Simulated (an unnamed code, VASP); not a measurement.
# Zn (Zinc) in two plane-wave programs, part 2 of 2

Wanted: the spread between two codes on one cell, functional and k mesh. Of the first pair: The structure shown is the end of the unnamed-code relaxation below.

VASP 6.6.1 and the unnamed code.

So far. Step 3 (VASP: single point, LDA): The run ends at a pressure of 1.65 GPa.

**5. VASP: zone-centre phonons, LDA**

Level of this step: LDA; plane waves and PAW (Zn) (VASP).

Second derivatives magnify differences that forces hide, and they need a tight electronic threshold. The cell compared in this pair holds 24.61 Å³, against 27.07 Å³ for the pair before.

Contents of INCAR:

```
SYSTEM = Zn
PREC = Accurate
ENCUT = 500
EDIFF = 1E-08
NELM = 120
ISMEAR = 1
SIGMA = 0.2
LREAL = .FALSE.
ALGO = Normal
GGA = PW92
NBANDS = 18
LORBIT = 11
LWAVE = .FALSE.
LCHARG = .FALSE.
ISIF = 2
IBRION = 8
LASPH = .TRUE.
GGA_COMPAT = .FALSE.
KPAR = 2
```

Contents of POSCAR:

```
Zn
1.0
    2.5699406400      0.0000000000      0.0000000000
   -1.2849703200      2.2256338804      0.0000000000
    0.0000000000      0.0000000000      4.3027536976
Zn
2
Direct
    0.3333333334      0.6666666668      0.2500000000
    0.6666666668      0.3333333334      0.7500000000
```

Contents of KPOINTS:

```
Automatic mesh
0
Gamma
18 18 10
0 0 0
```

PAW data sets: Zn (LDA family, release 64).

The run is started by

```console
mpirun -np 2 vasp_std
```

Numbers of over 12 decimals in the logs are rounded to 6 here.

Output:

```text
[banner, memory and clock lines left out]
running    2 mpi-ranks, on    1 nodes
[...]
[... a notice as in an earlier step ...]

 LDA part: xc-table for (Slater(with rela. corr.)+PW92), standard interpolation
 POSCAR, INCAR and KPOINTS ok, starting setup
[...]
entering main loop
       N       E                     dE             d eps       ncg     rms          rms(c)
DAV:   1     0.104095292015E+03    0.10410E+03   -0.12301E+04  8384   0.220E+03
DAV:   2     0.909971552642E-01   -0.10400E+03   -0.10101E+03  8050   0.298E+02
DAV:   3    -0.402546249619E+01   -0.41165E+01   -0.41009E+01  8914   0.680E+01
DAV:   4    -0.404486191533E+01   -0.19399E-01   -0.19394E-01  8940   0.470E+00
[...]
DAV:  10    -0.365565997050E+01   -0.23696E-05   -0.17751E-05  9068   0.402E-02    0.204E-03
DAV:  11    -0.365566005468E+01   -0.84177E-07   -0.52642E-07  8726   0.682E-03    0.183E-03
DAV:  12    -0.365566005465E+01    0.24556E-10   -0.27982E-09  5274   0.765E-04
   1 F= -.36556601E+01 E0= -.36556603E+01  d E =0.759740E-06
[...]
RMM:   9    -0.199983600959E+00    0.91373E-07   -0.22246E-09 60676   0.786E-05    0.249E-06
RMM:  10    -0.199983589807E+00    0.11152E-07   -0.16870E-09 57069   0.574E-05    0.573E-07
RMM:  11    -0.199983593897E+00   -0.40904E-08   -0.58268E-10 42088   0.510E-05    0.325E-07
 first order change of Fermi-energy  -0.12248E-04
 force on displaced ion       1 direction 1 :  -1.455   0.000   0.000
 Linear response progress:
  Degree of freedom:   2/  2
       N       E                     dE             d eps       ncg     rms          rms(c)
RMM:   1    -0.226475028950E+00   -0.22648E+00   -0.44645E-03 16679   0.227E+00
RMM:   2    -0.221250023142E+00    0.52250E-02   -0.19862E-03 16466   0.768E-01    0.715E-02
RMM:   3    -0.221328292609E+00   -0.78269E-04   -0.26413E-04 21066   0.104E-01    0.397E-02
RMM:   4    -0.221276751493E+00    0.51541E-04   -0.17311E-04 20872   0.421E-02    0.675E-03
[...]
RMM:  10    -0.221265664242E+00    0.37734E-07   -0.27928E-07 21669   0.650E-05    0.134E-06
RMM:  11    -0.221265642839E+00    0.21404E-07   -0.93943E-08 16042   0.518E-05    0.627E-07
RMM:  12    -0.221265638363E+00    0.44755E-08   -0.38616E-08 14364   0.507E-05    0.778E-08
 first order change of Fermi-energy  -0.40228E-04
 force on displaced ion       1 direction 3 :   0.000   0.000  -6.906
 Linear response finished
```

OUTCAR, selected parts (step 5):

```text
  Total        1.7463889      1.7463889      1.7133319      0.0000000      0.0000000      0.0000000
  in kB      113.6915668    113.6915668    111.5395199      0.0000000      0.0000000      0.0000000
  external PRESSURE =     112.9742178 kB  Pullay stress =       0.0000000 kB

 POSITION                                       TOTAL-FORCE (eV/Angst)
 -----------------------------------------------------------------------------------
      0.00000      1.48376      1.07569        -0.000000      0.000000      0.000000
      1.28497      0.74188      3.22707         0.000000     -0.000000      0.000000
 -----------------------------------------------------------------------------------
    total drift:                               -0.000000     -0.000000     -0.000000

[... 1 part as in an earlier step ...]

[... 1 further part left out ...]
```

**6. The unnamed code: zone-centre phonons, LDA**

The same cell, functional (in two slightly different forms), mesh and smearing now go to the unnamed code, which takes its cutoff from its data sets.

The cell is taken from a series of runs on this material, whose earlier steps may have relaxed, scaled, displaced or heated it; both programs get it as it stands.

Contents of input.yaml:

```yaml
crystal:
  lattice:
    - [2.56994064, 0.0, 0.0]
    - [-1.28497032, 2.2256338804, 0.0]
    - [0.0, 0.0, 4.3027536976]
  atoms:
    - { symbol: Zn, position: [0.3333333333, 0.6666666667, 0.25] }
    - { symbol: Zn, position: [0.6666666667, 0.3333333333, 0.75] }
kpoints:
  mp_grid: { grid: [18, 18, 10] }
hamiltonian:
  xc: lda
  pseudopotentials: { kind: paw, paw: { folder: soft_1 }, xc_functional: pbe }
scf:
  occupations: { method: methfessel_paxton, width: 0.2 }
output:
  eigenvalues: true
phonons:
  method: dfpt
```

The run is started by

```console
dft run input.yaml --threads 4 --pin off --max-ram 10240MiB --backend cpu --events-out ev --progress --plain --runs-dir out
```

Output:

```text
zone centre: on kpoints.mp_grid the ground state, and the responses unless they are solved on pairs of k-points, stand on 546 of the mesh's 3240 k-points, reduced under 4 symmetry operations, with k and −k counted as one. Each operation leaves every solved displacement unchanged or reverses it
[...]
Crystal: 2 atoms, lattice volume = 24.611 Å³
[...]
k mesh reduced under 4 symmetry operations, with k and −k counted as one. Each operation leaves every solved displacement unchanged or reverses it
  ASR residual: 5.982e-5 → 0.000e0 eV/Å²; symmetrization residual: 3.484e-13 eV/Å²
  ASR residual per site (eV/Å²): 5.98e-5 5.98e-5
  Γ frequencies (cm⁻¹): 0.00 0.00 0.00 111.59 111.59 236.35
  non-analytic LO–TO correction: not included (Born effective charges unavailable; polar crystals: no LO–TO splitting at Γ)
[key lines of the parts left out:]
SCF converged after 8 iterations
Free energy (F): -6492.448297 eV
Fermi energy:    14.254276 eV
```

It took 17 s on 4 threads of Arm Neoverse V1, shared host; peak memory 1 GiB.

**7. Differences**

Both answers:

```csv
quantity,unnamed code,VASP,difference
optical mode 1 to 2 (cm⁻¹),111.6,110.0,+1.44 %
optical mode 3 (cm⁻¹),236.3,239.7,-1.38 %
```

Modes are paired by rising frequency, not by their patterns, so a pair may set unlike modes beside each other; they are those without the splitting of longitudinal modes.

**8. Summary of results**

```json
{
 "difference in pressure (single point, LDA)": "-0.70 GPa",
 "r.m.s. difference of the optical zone-centre modes, each program's sorted by frequency (zone-centre phonons, LDA)": "2.3 cm⁻¹",
 "difference in optical mode 1 to 2 (zone-centre phonons, LDA)": "+1.4 %"
}
```

**Reading.** The difference in pressure is -0.70 GPa (single point, LDA), within the 1 GPa picked in this series as the mark of a large difference. Among the rows given in per cent, the largest difference of the zone-centre phonons, LDA pair is in optical mode 1 to 2, +1.4 %. How closely two codes agree says nothing of how well the functional describes the real material.

[Lines on the potential files, build, host, timing and source positions are cut from VASP's logs without a mark.]

[Logs are printed without paths, hosts, clocks, repeated set-up lines and the standing remarks that a program may print on its own settings, such as how far it seeks lower states.]

[Hosts, paths, dates, database ids (printed as entryN), source tags and the programs' standing remarks are cut or masked in the printed files.]

[VASP runs that did not converge can be left out without a line of their own.]
